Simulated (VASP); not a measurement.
# ZnIr (P-6m2) in VASP: settings compared, part 2 of 2

VASP 6.6.1.

### 3 Single point, PBEsol

File INCAR:

```
PREC     = Accurate       # precision mode
ENCUT    = 520            # plane-wave cutoff, eV
EDIFF    = 1E-6           # SCF threshold, eV
ISMEAR   = 1              # smearing method
SIGMA    = 0.1            # smearing width, eV
LREAL    = False          # projectors in reciprocal space
LASPH    = True           # aspherical terms in the spheres
NELM     = 100            # most SCF steps
ALGO     = Normal         # electronic algorithm
ISIF     = 2              # what is computed and relaxed
LWAVE    = False          # write WAVECAR
LCHARG   = False          # write CHGCAR
GGA      = PS             # functional
NBANDS   = 18             # bands
```

File KPOINTS:

```
regular mesh
0
Gamma
  12 12 7
```

File POSCAR:

```
ZnIr
1.0
    2.7771790000      0.0000000000      0.0000000000
   -1.3885895000      2.4051075649      0.0000000000
    0.0000000000      0.0000000000      4.1638620000
Zn Ir
1 1
Direct
    0.6666666667      0.3333333333      0.5000000000
    0.0000000000      0.0000000000      0.0000000000
```

Potentials or basis: VASP PAW PBE potentials, release 64 (Zn, Ir).

Launch:

```
> cat potpaw_PBE.64/Zn/POTCAR potpaw_PBE.64/Ir/POTCAR > POTCAR
> mpirun -np 1 vasp_std > vasp.out
```

OUTCAR:

```text
PREC = Accurate
   ENCUT = 520
   EDIFF = 1E-6
   ISMEAR = 1
   LREAL = False
   LASPH = True
   NELM = 100
   ISIF = 2
   GGA = PS

 ion  position               nearest neighbor table
   1  0.667  0.333  0.500-   2 2.63   2 2.63   2 2.63   2 2.63   2 2.63   2 2.63
   2  0.000  0.000  0.000-   1 2.63   1 2.63   1 2.63   1 2.63   1 2.63   1 2.63

  LATTYP: Found a hexagonal cell.
 ALAT       =     2.7771790000
 C/A-ratio  =     1.4993135120

  Lattice vectors:

 A1 = (   2.7771790000,   0.0000000000,   0.0000000000)
 A2 = (  -1.3885895000,   2.4051075649,   0.0000000000)
 A3 = (   0.0000000000,   0.0000000000,   4.1638620000)

Analysis of symmetry for initial positions (statically):
=====================================================================
 Subroutine PRICEL returns:
 Original cell was already a primitive cell.

 Routine SETGRP: Setting up the symmetry group for a
 hexagonal supercell.

 Subroutine GETGRP returns: Found 12 space group operations
 (whereof 12 operations were pure point group operations)
 out of a pool of 24 trial point group operations.

The static configuration has the point symmetry D_3h.
[... 158 lines left out ...]
  free energy    TOTEN  =       -11.72110695 eV

  energy without entropy =      -11.72017892  energy(sigma->0) =      -11.72079761

 E-fermi :   6.2592     XC(G=0): -13.2088

 val. band max:        6.2440574460   @ k =   0.0000   0.0000   0.0000
 cond. band min:       6.2601933956   @ k =   0.2500   0.1667   0.4286
 fundamental gap:      0.0161359497
 Fermi energy:         6.2591650160

 k-point     1 :       0.0000    0.0000    0.0000
  band No.  band energies     occupation
      1      -4.2338      2.00000
      2      -1.5347      2.00000
      3      -0.7550      2.00000
      4      -0.7550      2.00000
      5      -0.4147      2.00000
      6      -0.4147      2.00000
[... 481 lines left out ...]
      5      -0.3016      2.00000
      6      -0.2849      2.00000
[... 10 lines left out ...]
     17      21.9188      0.00000
     18      23.3147      0.00000

 [... further k-points ...]

------------------------ aborting loop because EDIFF is reached ----------------------------------------

  FORCE on cell =-STRESS in cart. coord.  units (eV):
  Direction    XX          YY          ZZ          XY          YZ          ZX
  --------------------------------------------------------------------------------------
  -------------------------------------------------------------------------------------
  Total       -0.6177484     -0.6177484     -0.3535767      0.0000000     -0.0000000     -0.0000000
  in kB      -35.5866808    -35.5866808    -20.3685216      0.0000000     -0.0000000     -0.0000000
  external PRESSURE =     -30.5139611 kB  Pullay stress =       0.0000000 kB

 VOLUME and BASIS-vectors are now :
 -----------------------------------------------------------------------------
  energy-cutoff  :      520.00
  volume of cell :       27.81
      direct lattice vectors                 reciprocal lattice vectors
     2.777179000  0.000000000  0.000000000     0.360077618  0.207890910  0.000000000
    -1.388589500  2.405107565  0.000000000     0.000000000  0.415781820  0.000000000
     0.000000000  0.000000000  4.163862000     0.000000000  0.000000000  0.240161658

 POSITION                                       TOTAL-FORCE (eV/Angst)
 -----------------------------------------------------------------------------------
      1.38859      0.80170      2.08193        -0.000000      0.000000      0.000000
      0.00000      0.00000      0.00000         0.000000      0.000000      0.000000
 -----------------------------------------------------------------------------------
    total drift:                               -0.000000      0.000000      0.000000

  FREE ENERGIE OF THE ION-ELECTRON SYSTEM (eV)
  ---------------------------------------------------
  free  energy   TOTEN  =       -11.7211069493 eV

  energy  without entropy=      -11.7201789164  energy(sigma->0) =      -11.72079761
```

It took 52 s on 1 thread of AMD EPYC 7R13, shared host; peak memory 0.15 GiB.

What came out:

| Item | Value |
| --- | --- |
| Free energy | -11.7211 eV |
| Pressure | -3.1 GPa |
| Band gap on the k mesh | zero (an odd number of electrons rules out a gap without spin polarisation) |

Caveat: the cell stands under tension; the PAW data sets were made with another functional, which shifts forces and pressure a little; spin-orbit coupling is left out, which moves the levels of the heavy elements.

### 4 Single point, LDA

File INCAR:

```
  ALGO = Normal
  EDIFF = 1E-6
  ENCUT = 520
  GGA = CA
  ISIF = 2
  ISMEAR = 1
  LASPH = True
  LCHARG = False
  LREAL = False
  LWAVE = False
  NBANDS = 18
  NELM = 100
  PREC = Accurate
  SIGMA = 0.1
```

File KPOINTS:

```
k-points
0
Gamma
  12 12 7
```

POSCAR is that of step 3.

Potentials or basis: VASP PAW LDA potentials, release 64 (Zn, Ir).

Launch:

```
> cat potpaw_LDA.64/Zn/POTCAR potpaw_LDA.64/Ir/POTCAR > POTCAR
> mpirun -np 1 vasp_std > vasp.out
```

OUTCAR:

```text
EDIFF = 1E-6
   ENCUT = 520
   GGA = CA
   ISIF = 2
   ISMEAR = 1
   LASPH = True
   LREAL = False
   NELM = 100
   PREC = Accurate

 ion  position               nearest neighbor table
   1  0.667  0.333  0.500-   2 2.63   2 2.63   2 2.63   2 2.63   2 2.63   2 2.63
   2  0.000  0.000  0.000-   1 2.63   1 2.63   1 2.63   1 2.63   1 2.63   1 2.63

  LATTYP: Found a hexagonal cell.
 ALAT       =     2.7771790000
 C/A-ratio  =     1.4993135120

  Lattice vectors:

 A1 = (   2.7771790000,   0.0000000000,   0.0000000000)
 A2 = (  -1.3885895000,   2.4051075649,   0.0000000000)
 A3 = (   0.0000000000,   0.0000000000,   4.1638620000)

Analysis of symmetry for initial positions (statically):
=====================================================================
 Subroutine PRICEL returns:
 Original cell was already a primitive cell.

 Routine SETGRP: Setting up the symmetry group for a
 hexagonal supercell.

 Subroutine GETGRP returns: Found 12 space group operations
 (whereof 12 operations were pure point group operations)
 out of a pool of 24 trial point group operations.

The static configuration has the point symmetry D_3h.

Analysis of symmetry for dynamics (positions and initial velocities):
=====================================================================
 Subroutine PRICEL returns:
 Original cell was already a primitive cell.

 Routine SETGRP: Setting up the symmetry group for a
 hexagonal supercell.

 Subroutine GETGRP returns: Found 12 space group operations
 (whereof 12 operations were pure point group operations)
 out of a pool of 24 trial point group operations.

The dynamic configuration has the point symmetry D_3h.

 Subroutine INISYM returns: Found 12 space group operations
 (whereof 12 operations are pure point group operations),
 and found     1 'primitive' translations

----------------------------------------------------------------------------------------

                                     Primitive cell

  volume of cell :      27.8122

  direct lattice vectors                    reciprocal lattice vectors
     2.777179000  0.000000000  0.000000000     0.360077618  0.207890910  0.000000000
    -1.388589500  2.405107565  0.000000000     0.000000000  0.415781820  0.000000000
     0.000000000  0.000000000  4.163862000     0.000000000  0.000000000  0.240161658

  length of vectors
     2.777179000  2.777179000  4.163862000     0.415781820  0.415781820  0.240161658

  position of ions in fractional coordinates (direct lattice)
     0.666666667  0.333333333  0.500000000
     0.000000000  0.000000000  0.000000000

  ion indices of the primitive-cell ions
   primitive index   ion index
                 1           1
                 2           2

----------------------------------------------------------------------------------------

 KPOINTS: k-points

Automatic generation of k-mesh.
 Grid dimensions read from file:
 generate k-points for:   12   12    7

 Generating k-lattice:

  Cartesian coordinates                     Fractional coordinates (reciprocal lattice)
     0.030006468  0.017324242  0.000000000     0.083333333  0.000000000  0.000000000
     0.000000000  0.034648485  0.000000000     0.000000000  0.083333333  0.000000000
     0.000000000  0.000000000  0.034308808     0.000000000  0.000000000  0.142857143

  Length of vectors
     0.034648485  0.034648485  0.034308808

  Shift w.r.t. Gamma in fractional coordinates (k-lattice)
     0.000000000  0.000000000  0.000000000

 Subroutine IBZKPT returns following result:
 ===========================================

 Found     76 irreducible k-points:

 Following reciprocal coordinates:
            Coordinates               Weight
  0.000000  0.000000  0.000000      1.000000
  0.083333  0.000000  0.000000      6.000000
  0.166667  0.000000  0.000000      6.000000
  0.250000 -0.000000  0.000000      6.000000
  0.333333 -0.000000  0.000000      6.000000
  0.416667 -0.000000  0.000000      6.000000
[... 16 lines left out ...]
  0.250000 -0.000000  0.142857     12.000000
  0.333333 -0.000000  0.142857     12.000000
 [... further k-points ...]
   k-points           NKPTS =     76   k-points in BZ     NKDIM =     76   number of bands    NBANDS=     18
   number of dos      NEDOS =    301   number of ions     NIONS =      2
   total plane-waves  NPLWV =  18432
   dimension x,y,z NGX =    24 NGY =   24 NGZ =   32
   dimension x,y,z NGXF=    48 NGYF=   48 NGZF=   64
   ions per type =               1   1
   NGX,Y,Z   is equivalent  to a cutoff of  14.37, 14.37, 12.78 a.u.
   NGXF,Y,Z  is equivalent  to a cutoff of  28.73, 28.73, 25.55 a.u.
 SYSTEM =  unknown system
   PREC   = accura    normal or accurate (medium, high low for compatibility)
   ISTART =      0    job   : 0-new  1-cont  2-samecut
   ICHARG =      2    charge: 1-file 2-atom 10-const
   ISPIN  =      1    spin polarized calculation?
   LNONCOLLINEAR =      F non collinear calculations
   LSORBIT =      F    spin-orbit coupling
   LASPH  =      T    aspherical Exc in radial PAW
   ENCUT  =  520.0 eV  38.22 Ry    6.18 a.u.   5.16  5.16  7.74*2*pi/ulx,y,z
   NELM   =    100;   NELMIN=  2; NELMDL= -5     # of ELM steps
   EDIFF  = 0.1E-05   stopping-criterion for ELM
   LREAL  =      F    real-space projection
   EDIFFG = 0.1E-04   stopping-criterion for IOM
   NSW    =      0    number of steps for IOM
   IBRION =     -1    ionic relax: 0-MD 1-quasi-New 2-CG
   NFREE  =      0    steps in history (QN), initial steepest desc. (CG)
   ISIF   =      2    stress and relaxation
   ISYM   =      2    0-nonsym 1-usesym 2-fastsym
   POTIM  = 0.5000    time-step for ionic-motion
   TEBEG  =    0.0;   TEEND  =   0.0 temperature during run
   PSTRESS=    0.0 pullay stress
   NELECT =      21.0000    total number of electrons
   NUPDOWN=      -1.0000    fix difference up-down
   EMIN   =  10.00;   EMAX   =-10.00  energy-range for DOS
   EFERMI =   0.00;   METHOD = LEGACY
   ISMEAR =     1;   SIGMA  =   0.10  broadening in eV -4-tet -1-fermi 0-gaus
   EFERMI_NEDOS =   21; number of points for ismear=-14 and -15
   IALGO  =     38    algorithm
   IMIX   =      4    mixing-type and parameters
     AMIX     =   0.40;   BMIX     =  1.00
     AMIX_MAG =   1.60;   BMIX_MAG =  1.00
  volume/ion in A,a.u.               =      13.91        93.84
  Fermi-wavevector in a.u.,A,eV,Ry     =   1.490744  2.817097 30.236462  2.222317
  Thomas-Fermi vector in A             =   2.603487
   LORBIT       =      0    0 simple, 1 ext, 2 COOP (PROOUT), +10 PAW based schemes
   GGA     = CA    functional components
   LHFCALC =     F    Hartree Fock is set to
   AEXX    =    0.0000 exact exchange contribution
   IVDW    =     0    specifies the selected vdW correction
   LEPSILON=     F    determine dielectric tensor
   LRPA    =     F    only Hartree local field effects (RPA)
 non-spin polarized calculation
 Methfessel and Paxton  Order N= 1 SIGMA  =   0.10
  energy-cutoff  :      520.00
  volume of cell :       27.81
 maximum number of plane-waves:       761
 NGX is ok and might be reduce to    24
   NGX = 11   NGY = 11   NGZ = 15

 number of electron      20.9999992 magnetization

 Free energy of the ion-electron system (eV)
  ---------------------------------------------------
  ext. energy  EPLUGINS =         0.00000000
  ---------------------------------------------------
  free energy    TOTEN  =       -12.52818162 eV

  energy without entropy =      -12.52718345  energy(sigma->0) =      -12.52784890

 E-fermi :   6.2723     XC(G=0): -13.3274

 val. band max:        6.2711982608   @ k =   0.2500   0.0833   0.2857
 cond. band min:       6.2745646415   @ k =   0.2500   0.1667   0.4286
 fundamental gap:      0.0033663807
 Fermi energy:         6.2722617230

 k-point     1 :       0.0000    0.0000    0.0000
  band No.  band energies     occupation
      1      -4.1824      2.00000
      2      -1.6067      2.00000
      3      -0.8637      2.00000
      4      -0.8637      2.00000
      5      -0.5257      2.00000
      6      -0.5257      2.00000
[... 10 lines left out ...]
     17      25.8646      0.00000
     18      25.8646      0.00000
[... 463 lines left out ...]
 k-point    24 :       0.3333   -0.0000    0.1429
  band No.  band energies     occupation
      1      -1.6948      2.00000
      2      -1.2951      2.00000
      3      -0.9597      2.00000
      4      -0.6784      2.00000
      5      -0.3946      2.00000
      6      -0.3389      2.00000
[... 10 lines left out ...]
     17      21.9970      0.00000
     18      23.3340      0.00000

 [... further k-points ...]

------------------------ aborting loop because EDIFF is reached ----------------------------------------

  FORCE on cell =-STRESS in cart. coord.  units (eV):
  Direction    XX          YY          ZZ          XY          YZ          ZX
  --------------------------------------------------------------------------------------
  -------------------------------------------------------------------------------------
  Total       -1.3233457     -1.3233457     -1.3521751     -0.0000000     -0.0000000      0.0000000
  in kB      -76.2340871    -76.2340871    -77.8948645     -0.0000000     -0.0000000      0.0000000
  external PRESSURE =     -76.7876796 kB  Pullay stress =       0.0000000 kB

 VOLUME and BASIS-vectors are now :
 -----------------------------------------------------------------------------
  energy-cutoff  :      520.00
  volume of cell :       27.81
      direct lattice vectors                 reciprocal lattice vectors
     2.777179000  0.000000000  0.000000000     0.360077618  0.207890910  0.000000000
    -1.388589500  2.405107565  0.000000000     0.000000000  0.415781820  0.000000000
     0.000000000  0.000000000  4.163862000     0.000000000  0.000000000  0.240161658

 POSITION                                       TOTAL-FORCE (eV/Angst)
 -----------------------------------------------------------------------------------
      1.38859      0.80170      2.08193         0.000000     -0.000000      0.000000
      0.00000      0.00000      0.00000        -0.000000      0.000000      0.000000
 -----------------------------------------------------------------------------------
    total drift:                               -0.000000      0.000000      0.000000

  FREE ENERGIE OF THE ION-ELECTRON SYSTEM (eV)
  ---------------------------------------------------
  free  energy   TOTEN  =       -12.5281816185 eV

  energy  without entropy=      -12.5271834516  energy(sigma->0) =      -12.52784890
```

OSZICAR:

```text
N       E                     dE             d eps       ncg     rms          rms(c)
DAV:   1     0.129202386605E+03    0.12920E+03   -0.99038E+03  2808   0.155E+03
DAV:   2    -0.705178851652E+01   -0.13625E+03   -0.12840E+03  2738   0.318E+02
DAV:   3    -0.131067125842E+02   -0.60549E+01   -0.59787E+01  3122   0.752E+01
DAV:   4    -0.131695728439E+02   -0.62860E-01   -0.62820E-01  3174   0.666E+00
DAV:   5    -0.131705576998E+02   -0.98486E-03   -0.98482E-03  3064   0.859E-01    0.129E+01
DAV:   6    -0.126356339255E+02    0.53492E+00   -0.10344E+00  3244   0.211E+01    0.565E+00
DAV:   7    -0.125427062110E+02    0.92928E-01   -0.10879E-01  3270   0.429E+00    0.232E+00
DAV:   8    -0.125296162835E+02    0.13090E-01   -0.45274E-02  3348   0.298E+00    0.327E-01
DAV:   9    -0.125284191670E+02    0.11971E-02   -0.37733E-03  3560   0.157E+00    0.172E-01
DAV:  10    -0.125281897081E+02    0.22946E-03   -0.61436E-04  2948   0.205E-01    0.262E-02
DAV:  11    -0.125281825915E+02    0.71166E-05   -0.50849E-05  3304   0.121E-01    0.153E-02
DAV:  12    -0.125281816185E+02    0.97300E-06   -0.39063E-06  2848   0.439E-02
   1 F= -.12528182E+02 E0= -.12527849E+02  d E =-.998167E-03
```

stdout:

```text
POSCAR found type information on POSCAR ZnIr
 POSCAR found :  2 types and       2 ions
 scaLAPACK will be used
 LDA part: xc-table for (Slater(with rela. corr.)+CA(PZ))
 , standard interpolation
 POSCAR, INCAR and KPOINTS ok, starting setup
 FFT: planning ... GRIDC
 FFT: planning ... GRID_SOFT
 FFT: planning ... GRID
 WAVECAR not read
 entering main loop
```

Wall time 50 s (1 thread of AMD EPYC 7R13, shared host); peak memory 0.14 GiB.

Results:

| Item | Value |
| --- | --- |
| Free energy | -12.5282 eV |
| Pressure | -7.7 GPa |
| Band gap on the k mesh | zero (an odd number of electrons rules out a gap without spin polarisation) |

Levels at points of the mesh, in eV from the Fermi level:
```tsv
k point	band 8	band 9	band 10	band 11	band 12	band 13
(0.00, 0.00, 0.00)	-2.62	-2.62	-0.61	-0.01	-0.01	5.57
(0.50, 0.00, 0.00)	-3.70	-1.93	-0.56	1.48	3.69	7.16
```

Caveat: the cell stands under tension; spin-orbit coupling is left out, which moves the levels of the heavy elements.

### 5 Summary

| level | potentials or basis | gap on the mesh (eV) | pressure (GPa) |
| --- | --- | --- | --- |
| BLYP | VASP PAW PBE potentials, release 64 (Zn, Ir) | none | 18.0 |
| PBEsol | VASP PAW PBE potentials, release 64 (Zn, Ir) | none | -3.1 |
| LDA | VASP PAW LDA potentials, release 64 (Zn, Ir) | none | -7.7 |

Alike in all rows: task single point; no spin polarisation; cell as given; k mesh 12 × 12 × 7; cutoff (eV) 520; smearing methfessel-paxton 0.1 eV.

Caveats: spin-orbit coupling is left out, which moves the levels of the heavy elements; the PAW data sets were made with another functional, which shifts forces and pressure a little (at least some runs); the cell stands under tension (at least some runs); the cell stands under pressure (at least some runs).

Absolute energies hang on the potentials; compare differences alone.
